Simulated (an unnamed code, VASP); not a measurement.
# SiNi: VASP beside the unnamed code

Wanted: the spread between two codes on one cell, functional and k mesh. The cell is taken from a series of runs on this material, whose earlier steps may have relaxed, scaled, displaced or heated it; both programs get it as it stands.

Main program and level: unnamed code; plane waves, with VASP 6.6.1 beside it; PBEsol.

## (1) Set-up

The structure is orthorhombic, space group Pnma (No. 62). The conventional cell has a = 5.123 Å, b = 3.375 Å, c = 5.570 Å, α = 90.00°, β = 90.00°, γ = 90.00°. Nearest to Si lie 6 Ni at 2.27 to 2.39 Å. Nearest to Ni lie 6 Si at 2.27 to 2.39 Å. Farther neighbours are not listed.

## (2) VASP: zone-centre phonons, PBEsol

Second derivatives magnify differences that forces hide, and they need a tight electronic threshold.

Lines of VASP's logs that name or quote its potential files are left out.

The input, INCAR:

```
SYSTEM = SiNi
PREC = Accurate
ENCUT = 600
EDIFF = 1E-08
NELM = 120
ISMEAR = 1
SIGMA = 0.2
LREAL = .FALSE.
ALGO = Normal
GGA = PS
NBANDS = 36
LASPH = .TRUE.
LORBIT = 11
LWAVE = .FALSE.
LCHARG = .FALSE.
ISIF = 2
IBRION = 8
GGA_COMPAT = .FALSE.
KPAR = 2
```

The input, POSCAR:

```
SiNi
1.0
    5.1226913557      0.0000000000      0.0000000000
    0.0000000000      3.3753215994      0.0000000000
    0.0000000000      0.0000000000      5.5698011569
Si Ni
4 4
Direct
    0.3202827118      0.7500000000      0.0859186127
    0.1797172882      0.2500000000      0.5859186127
    0.8202827118      0.7500000000      0.4140813873
    0.6797172882      0.2500000000      0.9140813873
    0.0084608681      0.2500000000      0.1882982723
    0.4915391319      0.7500000000      0.6882982723
    0.5084608681      0.2500000000      0.3117017277
    0.9915391319      0.7500000000      0.8117017277
```

The input, KPOINTS:

```
Automatic mesh
0
Gamma
8 12 6
0 0 0
```

Potentials, in the order of the species: Si and Ni (PBE family, release 64).

Started as:

```console
$ mpirun -np 2 vasp_std
```

Numbers of over 12 decimals in the logs are rounded to 6 here.

The log of the run:

```text
[banner, memory and clock lines left out]
running    2 mpi-ranks, on    1 nodes
 distrk:  each k-point on    1 cores,    2 groups
 distr:  one band on    1 cores,    1 groups

 POSCAR found type information on POSCAR SiNi
 POSCAR found :  2 types and       8 ions
|                                                                             |
|               ----> ADVICE to this user running VASP <----                  |
|                                                                             |
|     You enforced a specific xc type in the INCAR file but a different       |
|     [... a line on the potential file left out ...]
|     I HOPE YOU KNOW WHAT YOU ARE DOING!                                     |
|                                                                             |

 LDA part: xc-table for (Slater+PW92), standard interpolation
 POSCAR, INCAR and KPOINTS ok, starting setup
 FFT: planning ... GRIDC
 FFT: planning ... GRID_SOFT
 FFT: planning ... GRID
 WAVECAR not read
 entering main loop
       N       E                     dE             d eps       ncg     rms          rms(c)
DAV:   1     0.387964213878E+03    0.38796E+03   -0.26819E+04 10080   0.204E+03
DAV:   2    -0.251925402468E+02   -0.41316E+03   -0.39973E+03 10080   0.402E+02
DAV:   3    -0.587455945241E+02   -0.33553E+02   -0.32395E+02 10984   0.136E+02
DAV:   4    -0.600510131241E+02   -0.13054E+01   -0.12932E+01 12288   0.242E+01
DAV:   5    -0.600932814578E+02   -0.42268E-01   -0.42225E-01 12460   0.420E+00    0.295E+01
DAV:   6    -0.702218899684E+02   -0.10129E+02   -0.17560E+02 11764   0.189E+02    0.381E+01
DAV:   7    -0.521775143954E+02    0.18044E+02   -0.51746E+01 11772   0.117E+02    0.664E+00
DAV:   8    -0.523837357188E+02   -0.20622E+00   -0.82368E+00 14836   0.218E+01    0.399E+00
DAV:   9    -0.522529727127E+02    0.13076E+00   -0.70922E-01 12036   0.112E+01    0.853E-01
DAV:  10    -0.522499754494E+02    0.29973E-02   -0.30955E-02 12152   0.198E+00    0.497E-01
DAV:  11    -0.522482923147E+02    0.16831E-02   -0.56875E-03 14732   0.894E-01    0.142E-01
DAV:  12    -0.522482532321E+02    0.39083E-04   -0.30553E-04 11396   0.124E-01    0.693E-02
DAV:  13    -0.522482156103E+02    0.37622E-04   -0.69525E-05 15644   0.807E-02    0.254E-02
DAV:  14    -0.522482148003E+02    0.80997E-06   -0.16740E-05 13992   0.252E-02    0.622E-03
DAV:  15    -0.522482146757E+02    0.12462E-06   -0.13344E-06 11296   0.151E-02    0.256E-03
DAV:  16    -0.522482148923E+02   -0.21660E-06   -0.21161E-07 12532   0.244E-03    0.875E-04
DAV:  17    -0.522482149448E+02   -0.52538E-07   -0.12538E-08  6340   0.977E-04    0.408E-04
DAV:  18    -0.522482149437E+02    0.11578E-08   -0.22208E-09  5700   0.458E-04
   1 F= -.52248215E+02 E0= -.52250154E+02  d E =0.581730E-02
 Linear response reoptimize wavefunctions to high precision
DAV:   1    -0.522482149410E+02    0.26721E-08   -0.89345E-10  5620   0.279E-04
DAV:   2    -0.522482149410E+02   -0.33651E-10   -0.25141E-10  5484   0.125E-04
 Linear response DOF=           6
 Linear response progress:
  Degree of freedom:   1/  6
       N       E                     dE             d eps       ncg     rms          rms(c)
RMM:   1    -0.287051134706E-01   -0.28705E-01    0.50276E-02 36465   0.112E+00
RMM:   2    -0.225094234117E-01    0.61957E-02   -0.27139E-03 16229   0.726E-01    0.110E-01
RMM:   3    -0.228606203723E-01   -0.35120E-03   -0.14415E-03 20361   0.244E-01    0.714E-02
RMM:   4    -0.229440461209E-01   -0.83426E-04   -0.30877E-04 15449   0.152E-01    0.786E-02
RMM:   5    -0.229623959530E-01   -0.18350E-04   -0.18473E-04 15439   0.102E-01    0.344E-02
RMM:   6    -0.229601501917E-01    0.22458E-05   -0.26695E-05 16078   0.618E-02    0.101E-02
RMM:   7    -0.229599342869E-01    0.21590E-06   -0.10776E-05 20299   0.209E-02    0.109E-02
RMM:   8    -0.229545574380E-01    0.53768E-05   -0.51534E-06 16051   0.154E-02    0.436E-03
RMM:   9    -0.229467805643E-01    0.77769E-05   -0.21633E-06 20985   0.604E-03    0.133E-03
RMM:  10    -0.229501472536E-01   -0.33667E-05    0.10066E-06 18381   0.292E-03    0.830E-04
RMM:  11    -0.229504073484E-01   -0.26009E-06   -0.33246E-07 19023   0.158E-03    0.625E-04
RMM:  12    -0.229497955918E-01    0.61176E-06    0.16852E-07 19178   0.836E-04    0.118E-04
RMM:  13    -0.229498501242E-01   -0.54532E-07   -0.30247E-08 22546   0.277E-04    0.529E-05
RMM:  14    -0.229499871873E-01   -0.13706E-06    0.92939E-09 21288   0.108E-04    0.197E-05
RMM:  15    -0.229499559796E-01    0.31208E-07    0.63614E-10 22070   0.516E-05    0.852E-06
RMM:  16    -0.229499492086E-01    0.67710E-08    0.72299E-09 22630   0.337E-05    0.344E-06
 first order change of Fermi-energy  -0.79942E-01
 force on displaced ion       1 direction 1 : -10.856   0.000  -2.312
 Linear response progress:
  Degree of freedom:   2/  6
       N       E                     dE             d eps       ncg     rms          rms(c)
RMM:   1    -0.196974277417E-01   -0.19697E-01    0.21315E-02 54481   0.895E-01
RMM:   2    -0.167180694779E-01    0.29794E-02   -0.81343E-04 25759   0.506E-01    0.871E-02
RMM:   3    -0.169945335160E-01   -0.27646E-03   -0.66765E-04 33465   0.141E-01    0.481E-02
RMM:   4    -0.171718351735E-01   -0.17730E-03   -0.10799E-04 30601   0.539E-02    0.789E-03
RMM:   5    -0.171715606130E-01    0.27456E-06   -0.12169E-05 34566   0.164E-02    0.529E-03
[...]
RMM:   8    -0.233733186205E-01   -0.15337E-06   -0.75742E-06 16674   0.166E-02    0.420E-03
RMM:   9    -0.233710381647E-01    0.22805E-05   -0.16272E-06 21158   0.638E-03    0.143E-03
RMM:  10    -0.233710116901E-01    0.26475E-07    0.48530E-07 18053   0.275E-03    0.121E-03
RMM:  11    -0.233709167682E-01    0.94922E-07    0.28733E-07 17286   0.176E-03    0.369E-04
RMM:  12    -0.233703174824E-01    0.59929E-06   -0.13193E-08 20697   0.855E-04    0.135E-04
RMM:  13    -0.233704382172E-01   -0.12073E-06    0.33345E-08 21787   0.302E-04    0.673E-05
RMM:  14    -0.233705047956E-01   -0.66578E-07   -0.68801E-08 21855   0.127E-04    0.244E-05
RMM:  15    -0.233704924639E-01    0.12332E-07    0.19344E-08 22130   0.649E-05    0.764E-06
RMM:  16    -0.233704919825E-01    0.48143E-09   -0.12476E-09 23605   0.354E-05    0.301E-06
 first order change of Fermi-energy   0.56737E-01
 force on displaced ion       1 direction 3 :  -2.314   0.000 -10.115
 Linear response progress:
  Degree of freedom:   4/  6
       N       E                     dE             d eps       ncg     rms          rms(c)
RMM:   1    -0.200183671530E+00   -0.20018E+00   -0.14423E-01 22722   0.198E+00
RMM:   2    -0.190695019516E+00    0.94887E-02   -0.39351E-03 16437   0.702E-01    0.176E-01
RMM:   3    -0.190708222991E+00   -0.13203E-04   -0.10178E-03 19559   0.204E-01    0.113E-01
RMM:   4    -0.191112557011E+00   -0.40433E-03   -0.96843E-04 17707   0.257E-01    0.175E-01
RMM:   5    -0.191018565640E+00    0.93991E-04   -0.48264E-04 16225   0.204E-01    0.367E-02
RMM:   6    -0.191158665685E+00   -0.14010E-03   -0.11140E-04 16664   0.964E-02    0.282E-02
RMM:   7    -0.191217626125E+00   -0.58960E-04   -0.41146E-05 17615   0.564E-02    0.117E-02
RMM:   8    -0.191217267271E+00    0.35885E-06   -0.90852E-06 19744   0.209E-02    0.600E-03
RMM:   9    -0.191195766264E+00    0.21501E-04   -0.30533E-06 17497   0.105E-02    0.382E-03
RMM:  10    -0.191204140547E+00   -0.83743E-05   -0.24243E-07 17127   0.636E-03    0.306E-03
RMM:  11    -0.191207245388E+00   -0.31048E-05    0.47871E-08 16294   0.407E-03    0.684E-04
RMM:  12    -0.191206027920E+00    0.12175E-05    0.18628E-08 21354   0.130E-03    0.602E-04
RMM:  13    -0.191202882777E+00    0.31451E-05   -0.68986E-08 18789   0.853E-04    0.132E-04
RMM:  14    -0.191202451274E+00    0.43150E-06   -0.13947E-08 21953   0.264E-04    0.477E-05
RMM:  15    -0.191202273777E+00    0.17750E-06   -0.68003E-09 23246   0.102E-04    0.114E-05
RMM:  16    -0.191202299098E+00   -0.25321E-07   -0.56626E-09 22448   0.445E-05    0.842E-06
RMM:  17    -0.191202303326E+00   -0.42279E-08   -0.47178E-09 22407   0.345E-05    0.162E-06
 first order change of Fermi-energy   0.24625E-01
 force on displaced ion       5 direction 1 : -11.877   0.000  -0.770
 Linear response progress:
  Degree of freedom:   5/  6
       N       E                     dE             d eps       ncg     rms          rms(c)
RMM:   1    -0.192501937439E+00   -0.19250E+00   -0.12804E-01 34597   0.192E+00
RMM:   2    -0.186488493349E+00    0.60134E-02   -0.32344E-03 27745   0.602E-01    0.181E-01
RMM:   3    -0.186593720441E+00   -0.10523E-03   -0.46006E-04 32218   0.131E-01    0.109E-01
RMM:   4    -0.187268456549E+00   -0.67474E-03   -0.27244E-04 33992   0.875E-02    0.102E-02
RMM:   5    -0.187248715566E+00    0.19741E-04   -0.13924E-05 29282   0.320E-02    0.181E-02
RMM:   6    -0.187241420642E+00    0.72949E-05   -0.59015E-06 25805   0.240E-02    0.420E-03
RMM:   7    -0.187246070535E+00   -0.46499E-05   -0.17024E-06 34247   0.810E-03    0.291E-03
RMM:   8    -0.187244772653E+00    0.12979E-05   -0.19258E-07 27817   0.388E-03    0.133E-03
RMM:   9    -0.187241759142E+00    0.30135E-05   -0.27299E-08 29349   0.193E-03    0.816E-04
RMM:  10    -0.187237594170E+00    0.41650E-05   -0.33640E-08 28496   0.123E-03    0.405E-04
RMM:  11    -0.187234886418E+00    0.27078E-05   -0.11019E-08 31732   0.665E-04    0.288E-04
RMM:  12    -0.187234490889E+00    0.39553E-06   -0.71629E-09 27711   0.384E-04    0.821E-05
RMM:  13    -0.187233955107E+00    0.53578E-06   -0.30962E-11 33987   0.198E-04    0.451E-05
RMM:  14    -0.187233735234E+00    0.21987E-06   -0.32049E-09 33866   0.111E-04    0.975E-06
RMM:  15    -0.187233717928E+00    0.17306E-07   -0.69655E-10 39321   0.527E-05    0.531E-06
RMM:  16    -0.187233730188E+00   -0.12260E-07   -0.70483E-10 34695   0.349E-05    0.138E-06
RMM:  17    -0.187233730967E+00   -0.77879E-09   -0.52398E-10 37274   0.294E-05    0.474E-07
 first order change of Fermi-energy   0.19506E-03
 force on displaced ion       5 direction 2 :  -0.001  -8.381   0.001
 Linear response progress:
  Degree of freedom:   6/  6
       N       E                     dE             d eps       ncg     rms          rms(c)
RMM:   1    -0.200335921360E+00   -0.20034E+00   -0.14403E-01 22724   0.196E+00
RMM:   2    -0.190895827528E+00    0.94401E-02   -0.37296E-03 16295   0.711E-01    0.186E-01
RMM:   3    -0.190986972783E+00   -0.91145E-04   -0.13291E-03 18427   0.259E-01    0.159E-01
RMM:   4    -0.191133424056E+00   -0.14645E-03   -0.13188E-03 16805   0.316E-01    0.167E-01
RMM:   5    -0.191167241880E+00   -0.33818E-04   -0.40970E-04 15542   0.195E-01    0.574E-02
RMM:   6    -0.191277093203E+00   -0.10985E-03   -0.16124E-04 16099   0.125E-01    0.244E-02
RMM:   7    -0.191390179631E+00   -0.11309E-03   -0.63142E-05 20742   0.531E-02    0.115E-02
RMM:   8    -0.191386254442E+00    0.39252E-05   -0.39808E-06 18533   0.163E-02    0.634E-03
RMM:   9    -0.191363467016E+00    0.22787E-04   -0.15871E-06 17033   0.110E-02    0.374E-03
RMM:  10    -0.191374389674E+00   -0.10923E-04   -0.35569E-07 17346   0.634E-03    0.176E-03
RMM:  11    -0.191375175309E+00   -0.78564E-06   -0.56121E-08 20043   0.270E-03    0.800E-04
RMM:  12    -0.191374644935E+00    0.53037E-06   -0.77401E-08 19540   0.118E-03    0.589E-04
RMM:  13    -0.191370649560E+00    0.39954E-05    0.87653E-09 19844   0.641E-04    0.107E-04
RMM:  14    -0.191370507433E+00    0.14213E-06   -0.10040E-08 21881   0.218E-04    0.424E-05
RMM:  15    -0.191370421891E+00    0.85542E-07   -0.96474E-09 23486   0.915E-05    0.128E-05
RMM:  16    -0.191370387756E+00    0.34135E-07   -0.10883E-08 22196   0.447E-05    0.618E-06
RMM:  17    -0.191370409259E+00   -0.21502E-07   -0.76782E-09 21934   0.354E-05    0.197E-06
RMM:  18    -0.191370409888E+00   -0.62934E-09   -0.92048E-09 22901   0.304E-05    0.455E-07
 first order change of Fermi-energy  -0.15443E-02
 force on displaced ion       5 direction 3 :  -0.770   0.000 -10.970
 Linear response finished
```

(Continued in part 2 of 3.)

[Lines on the potential files, build, host, timing and source positions are cut from VASP's logs without a mark.]

[Logs are printed without paths, hosts, clocks, repeated set-up lines and the standing remarks that a program may print on its own settings, such as how far it seeks lower states.]

[Hosts, paths, dates, database ids (printed as entryN), source tags and the programs' standing remarks are cut or masked in the printed files.]

[VASP runs that did not converge can be left out without a line of their own.]
